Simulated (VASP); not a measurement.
# TiRe (Cmmm) in VASP: single point with r2SCAN

Aim: the single point of TiRe with r2SCAN.

Program: VASP 6.6.1. These are calculated values, not measurements. Logs are shortened: lines on timing, memory, paths and dates and some standing lists are left out, and cuts for length are marked.

### Step 1. The cell of the first run

Symmetry: Cmmm, No. 65, orthorhombic system. Conventional cell: a = 4.368 Å, b = 4.451 Å, c = 3.118 Å, α = 90.00°, β = 90.00°, γ = 90.00°. Ti (site symmetry mmm) has 8 Re at 2.68 to 2.72 Å and 6 Ti at 3.12 Å within 3.5 Å. Re (site symmetry mmm) has 8 Ti at 2.68 to 2.72 Å and 6 Re at 3.12 Å within 3.5 Å.

### Step 2. Single point, r2SCAN (strain +0.0187 x Voigt [0, 0, 0, 0, 1, 0])

File POSCAR:

```
TiRe
1.0
    3.1180000000      0.0000000000      0.0291533000
    0.0000000000      3.1180000000      0.0000000000
    0.0291533000      0.0000000000      3.1180000000
Ti Re
1 1
Direct
    0.5000000000      0.5000000000      0.5000000000
    0.0000000000      0.0000000000      0.0000000000
```

File INCAR.step1:

```
  ALGO = Normal
  EDIFF = 1E-4
  ENCUT = 520
  GGA = PE
  ISMEAR = 0
  LASPH = True
  LCHARG = False
  LREAL = False
  LWAVE = True
  NBANDS = 16
  NELM = 60
  PREC = Accurate
  SIGMA = 0.15
```

File INCAR.step2:

```
  ALGO = Normal
  EDIFF = 1E-7
  ENCUT = 520
  ISIF = 2
  ISMEAR = 0
  ISTART = 1
  LASPH = True
  LCHARG = False
  LMIXTAU = True
  LREAL = False
  LWAVE = False
  METAGGA = R2SCAN
  NBANDS = 16
  NELM = 60
  PREC = Accurate
  SIGMA = 0.15
```

File KPOINTS:

```
k-points
0
Gamma
  16 16 16
```

Potentials or basis: VASP PAW PBE potentials, release 64 (Ti_sv, Re).

The run is started by

```
$ cat potpaw_PBE.64/Ti_sv/POTCAR potpaw_PBE.64/Re/POTCAR > POTCAR
$ cp INCAR.step1 INCAR
$ mpirun -np 1 vasp_std > vasp.out
$ cp INCAR.step2 INCAR
$ mpirun -np 1 vasp_std > vasp.out
```

OUTCAR:

```text
EDIFF = 1E-7
   ENCUT = 520
   ISIF = 2
   ISMEAR = 0
   ISTART = 1
   LASPH = True
   LREAL = False
   METAGGA = R2SCAN
   NELM = 60
   PREC = Accurate

 ion  position               nearest neighbor table
   1  0.500  0.500  0.500-   2 2.68   2 2.68   2 2.68   2 2.68   2 2.72   2 2.72   2 2.72   2 2.72

   2  0.000  0.000  0.000-   1 2.68   1 2.68   1 2.68   1 2.68   1 2.72   1 2.72   1 2.72   1 2.72

  LATTYP: Found a base centered orthorhombic cell.
 ALAT       =     4.3682888952
 B/A-ratio  =     1.0188764952
 C/A-ratio  =     0.7137806301

  Lattice vectors:

 A1 = (  -3.1180000000,   0.0000000000,  -0.0291533000)
 A2 = (   0.0291533000,   0.0000000000,   3.1180000000)
 A3 = (   0.0000000000,   3.1180000000,   0.0000000000)

Analysis of symmetry for initial positions (statically):
=====================================================================
 Subroutine PRICEL returns:
 Original cell was already a primitive cell.

 Routine SETGRP: Setting up the symmetry group for a
 base centered orthorhombic supercell.

 Subroutine GETGRP returns: Found  8 space group operations
 (whereof  8 operations were pure point group operations)
 out of a pool of  8 trial point group operations.

The static configuration has the point symmetry D_2h.

Analysis of symmetry for dynamics (positions and initial velocities):
=====================================================================
 Subroutine PRICEL returns:
 Original cell was already a primitive cell.

 Routine SETGRP: Setting up the symmetry group for a
 base centered orthorhombic supercell.

 Subroutine GETGRP returns: Found  8 space group operations
 (whereof  8 operations were pure point group operations)
 out of a pool of  8 trial point group operations.

The dynamic configuration has the point symmetry D_2h.

 Subroutine INISYM returns: Found  8 space group operations
 (whereof  8 operations are pure point group operations),
 and found     1 'primitive' translations

----------------------------------------------------------------------------------------

                                     Primitive cell

  volume of cell :      30.3103

  direct lattice vectors                    reciprocal lattice vectors
     3.118000000  0.000000000  0.029153300     0.320746450  0.000000000 -0.002998979
     0.000000000  3.118000000  0.000000000     0.000000000  0.320718409  0.000000000
     0.029153300  0.000000000  3.118000000    -0.002998979  0.000000000  0.320746450

  length of vectors
     3.118136289  3.118000000  3.118136289     0.320760470  0.320718409  0.320760470

  position of ions in fractional coordinates (direct lattice)
     0.500000000  0.500000000  0.500000000
     0.000000000  0.000000000  0.000000000

  ion indices of the primitive-cell ions
   primitive index   ion index
                 1           1
                 2           2

----------------------------------------------------------------------------------------

 KPOINTS: k-points

Automatic generation of k-mesh.
 Grid dimensions read from file:
 generate k-points for:   16   16   16

 Generating k-lattice:

  Cartesian coordinates                     Fractional coordinates (reciprocal lattice)
     0.020046653  0.000000000 -0.000187436     0.062500000  0.000000000  0.000000000
     0.000000000  0.020044901  0.000000000     0.000000000  0.062500000  0.000000000
    -0.000187436  0.000000000  0.020046653     0.000000000  0.000000000  0.062500000

  Length of vectors
     0.020047529  0.020044901  0.020047529

  Shift w.r.t. Gamma in fractional coordinates (k-lattice)
     0.000000000  0.000000000  0.000000000

 Subroutine IBZKPT returns following result:
 ===========================================

 Found    657 irreducible k-points:

 Following reciprocal coordinates:
            Coordinates               Weight
  0.000000  0.000000  0.000000      1.000000
  0.062500  0.000000  0.000000      4.000000
  0.125000  0.000000  0.000000      4.000000
  0.187500  0.000000  0.000000      4.000000
  0.250000  0.000000  0.000000      4.000000
  0.312500  0.000000  0.000000      4.000000
[... 16 lines left out ...]
  0.250000  0.125000  0.000000      8.000000
  0.312500  0.125000  0.000000      8.000000
 [... further k-points ...]
   k-points           NKPTS =    657   k-points in BZ     NKDIM =    657   number of bands    NBANDS=     16
   number of dos      NEDOS =    301   number of ions     NIONS =      2
   total plane-waves  NPLWV =  13824
   dimension x,y,z NGX =    24 NGY =   24 NGZ =   24
   dimension x,y,z NGXF=    48 NGYF=   48 NGZF=   48
   ions per type =               1   1
   NGX,Y,Z   is equivalent  to a cutoff of  12.80, 12.80, 12.80 a.u.
   NGXF,Y,Z  is equivalent  to a cutoff of  25.59, 25.59, 25.59 a.u.
 SYSTEM =  unknown system
   PREC   = accura    normal or accurate (medium, high low for compatibility)
   ISTART =      1    job   : 0-new  1-cont  2-samecut
   ICHARG =      0    charge: 1-file 2-atom 10-const
   ISPIN  =      1    spin polarized calculation?
   LNONCOLLINEAR =      F non collinear calculations
   LSORBIT =      F    spin-orbit coupling
   LASPH  =      T    aspherical Exc in radial PAW
   ENCUT  =  520.0 eV  38.22 Ry    6.18 a.u.   5.80  5.80  5.80*2*pi/ulx,y,z
   NELM   =     60;   NELMIN=  2; NELMDL=  0     # of ELM steps
   EDIFF  = 0.1E-06   stopping-criterion for ELM
   LREAL  =      F    real-space projection
   EDIFFG = 0.1E-05   stopping-criterion for IOM
   NSW    =      0    number of steps for IOM
   IBRION =     -1    ionic relax: 0-MD 1-quasi-New 2-CG
   NFREE  =      0    steps in history (QN), initial steepest desc. (CG)
   ISIF   =      2    stress and relaxation
   ISYM   =      2    0-nonsym 1-usesym 2-fastsym
   POTIM  = 0.5000    time-step for ionic-motion
   TEBEG  =    0.0;   TEEND  =   0.0 temperature during run
   PSTRESS=    0.0 pullay stress
   NELECT =      19.0000    total number of electrons
   NUPDOWN=      -1.0000    fix difference up-down
   EMIN   =  10.00;   EMAX   =-10.00  energy-range for DOS
   EFERMI =   0.00;   METHOD = LEGACY
   ISMEAR =     0;   SIGMA  =   0.15  broadening in eV -4-tet -1-fermi 0-gaus
   EFERMI_NEDOS =   21; number of points for ismear=-14 and -15
   IALGO  =     38    algorithm
   IMIX   =      4    mixing-type and parameters
     AMIX     =   0.40;   BMIX     =  1.00
     AMIX_MAG =   1.60;   BMIX_MAG =  1.00
  volume/ion in A,a.u.               =      15.16       102.27
  Fermi-wavevector in a.u.,A,eV,Ry     =   1.401079  2.647655 26.708535  1.963022
  Thomas-Fermi vector in A             =   2.523976
   LORBIT       =      0    0 simple, 1 ext, 2 COOP (PROOUT), +10 PAW based schemes
   METAGGA = R2SCAN    functional components
   LHFCALC =     F    Hartree Fock is set to
   AEXX    =    0.0000 exact exchange contribution
   IVDW    =     0    specifies the selected vdW correction
   LEPSILON=     F    determine dielectric tensor
   LRPA    =     F    only Hartree local field effects (RPA)
 non-spin polarized calculation
 Gauss-broadening in eV      SIGMA  =   0.15
  energy-cutoff  :      520.00
  volume of cell :       30.31
 maximum number of plane-waves:       848
   NGX = 11   NGY = 11   NGZ = 11

 number of electron      18.9999998 magnetization

 Free energy of the ion-electron system (eV)
  ---------------------------------------------------
  ext. energy  EPLUGINS =         0.00000000
  ---------------------------------------------------
  free energy    TOTEN  =       -66.30127626 eV

  energy without entropy =      -66.28418987  energy(sigma->0) =      -66.29273306

 E-fermi :   8.0080     XC(G=0): -13.9850

 val. band max:        8.0029427197   @ k =  -0.0625   0.0000   0.0625
 cond. band min:       8.0080835331   @ k =  -0.3125   0.1875   0.0625
 fundamental gap:      0.0051408134
 Fermi energy:         8.0080207827

 k-point     1 :       0.0000    0.0000    0.0000
  band No.  band energies     occupation
      1     -50.3685      2.00000
      2     -25.4956      2.00000
      3     -25.4951      2.00000
      4     -25.4951      2.00000
      5       0.0011      2.00000
      6       3.7722      2.00000
[... 8 lines left out ...]
     15      13.1237      0.00000
     16      17.8653      0.00000

 k-point     2 :       0.0625    0.0000    0.0000
  band No.  band energies     occupation
      1     -50.3676      2.00000
      2     -25.5041      2.00000
      3     -25.4954      2.00000
      4     -25.4950      2.00000
      5       0.0894      2.00000
      6       3.8180      2.00000
[... 8 lines left out ...]
     15      13.0004      0.00000
     16      17.6434      0.00000

 k-point     3 :       0.1250    0.0000    0.0000
  band No.  band energies     occupation
      1     -50.3650      2.00000
      2     -25.5296      2.00000
      3     -25.4950      2.00000
      4     -25.4945      2.00000
      5       0.3487      2.00000
      6       3.9512      2.00000
[... 8 lines left out ...]
     15      12.7890      0.00000
     16      16.8692      0.00000

 k-point     4 :       0.1875    0.0000    0.0000
  band No.  band energies     occupation
      1     -50.3611      2.00000
      2     -25.5676      2.00000
      3     -25.4943      2.00000
      4     -25.4938      2.00000
      5       0.7616      2.00000
      6       4.1683      2.00000
[... 8 lines left out ...]
     15      12.5174      0.00000
     16      15.8523      0.00000
[... 324 lines left out ...]
 k-point    22 :       0.1875    0.1250    0.0000
  band No.  band energies     occupation
      1     -50.3579      2.00000
      2     -25.5663      2.00000
      3     -25.5248      2.00000
      4     -25.4923      2.00000
      5       1.0752      2.00000
      6       4.3401      2.00000
[... 8 lines left out ...]
     15      13.0208      0.00000
     16      16.6597      0.00000

 k-point    23 :       0.2500    0.1250    0.0000
  band No.  band energies     occupation
      1     -50.3536      2.00000
      2     -25.6086      2.00000
      3     -25.5232      2.00000
      4     -25.4909      2.00000
      5       1.5822      2.00000
      6       4.5875      2.00000
[... 8 lines left out ...]
     15      12.8163      0.00000
     16      15.5346      0.00000

 k-point    24 :       0.3125    0.1250    0.0000
  band No.  band energies     occupation
      1     -50.3492      2.00000
      2     -25.6510      2.00000
      3     -25.5214      2.00000
      4     -25.4896      2.00000
      5       2.1558      2.00000
      6       4.8553      2.00000
[... 8 lines left out ...]
     15      12.5027      0.00000
     16      14.4527      0.00000

 [... further k-points ...]

------------------------ aborting loop because EDIFF is reached ----------------------------------------

  FORCE on cell =-STRESS in cart. coord.  units (eV):
  Direction    XX          YY          ZZ          XY          YZ          ZX
  --------------------------------------------------------------------------------------
  -------------------------------------------------------------------------------------
  Total       -0.5007824     -0.5087631     -0.5007824      0.0000000      0.0000000     -0.2093579
  in kB      -26.4709366    -26.8927903    -26.4709366      0.0000000      0.0000000    -11.0664826
  external PRESSURE =     -26.6115545 kB  Pullay stress =       0.0000000 kB

 VOLUME and BASIS-vectors are now :
 -----------------------------------------------------------------------------
  energy-cutoff  :      520.00
  volume of cell :       30.31
      direct lattice vectors                 reciprocal lattice vectors
     3.118000000  0.000000000  0.029153300     0.320746450  0.000000000 -0.002998979
     0.000000000  3.118000000  0.000000000     0.000000000  0.320718409  0.000000000
     0.029153300  0.000000000  3.118000000    -0.002998979  0.000000000  0.320746450

 POSITION                                       TOTAL-FORCE (eV/Angst)
 -----------------------------------------------------------------------------------
      1.57358      1.55900      1.57358        -0.000000      0.000000      0.000000
      0.00000      0.00000      0.00000         0.000000      0.000000      0.000000
 -----------------------------------------------------------------------------------
    total drift:                                0.000000      0.000000     -0.000000

  FREE ENERGIE OF THE ION-ELECTRON SYSTEM (eV)
  ---------------------------------------------------
  free  energy   TOTEN  =       -66.3012762601 eV

  energy  without entropy=      -66.2841898654  energy(sigma->0) =      -66.29273306
```

Wall time 14 min (1 thread of Intel Xeon 8259CL, shared host); peak memory 0.45 GiB.

What came out:

```yaml
Free_energy: -66.3013 eV
Pressure: -2.7 GPa
Band_gap_on_the_k_mesh: zero (an odd number of electrons rules out a gap without spin polarisation)
```

Levels at points of the mesh, in eV from the Fermi level:
```
           k point  band 6  band 7  band 8  band 9  band 10  band 11  band 12  band 13  band 14  band 15
(0.00, 0.00, 0.00)   -4.24   -4.23   -0.11    0.02     0.16     3.26     3.27     4.85     4.98     5.12
(0.50, 0.00, 0.00)   -2.70   -2.35   -0.27   -0.26     0.12     1.55     1.61     1.62     2.92     3.87
(0.00, 0.50, 0.00)   -2.71   -2.35   -0.28   -0.26     0.12     1.55     1.60     1.62     2.92     3.86
(0.50, 0.50, 0.00)   -4.45   -2.02   -2.02    1.58     1.58     2.74     3.26     3.42     4.06     5.57
(0.50, 0.00, 0.50)   -4.45   -2.06   -1.97    1.41     1.75     2.72     3.24     3.44     4.08     5.50
(0.50, 0.50, 0.50)   -2.69   -2.63   -0.73   -0.66    -0.60     3.40     3.40     4.15     4.15     8.38
```

Caveat: the cell differs from its parent crystal (strain +0.0187 x Voigt [0, 0, 0, 0, 1, 0]); the PAW data sets were made with another functional, which shifts forces and pressure a little; spin-orbit coupling is left out, which moves the levels of the heavy elements.
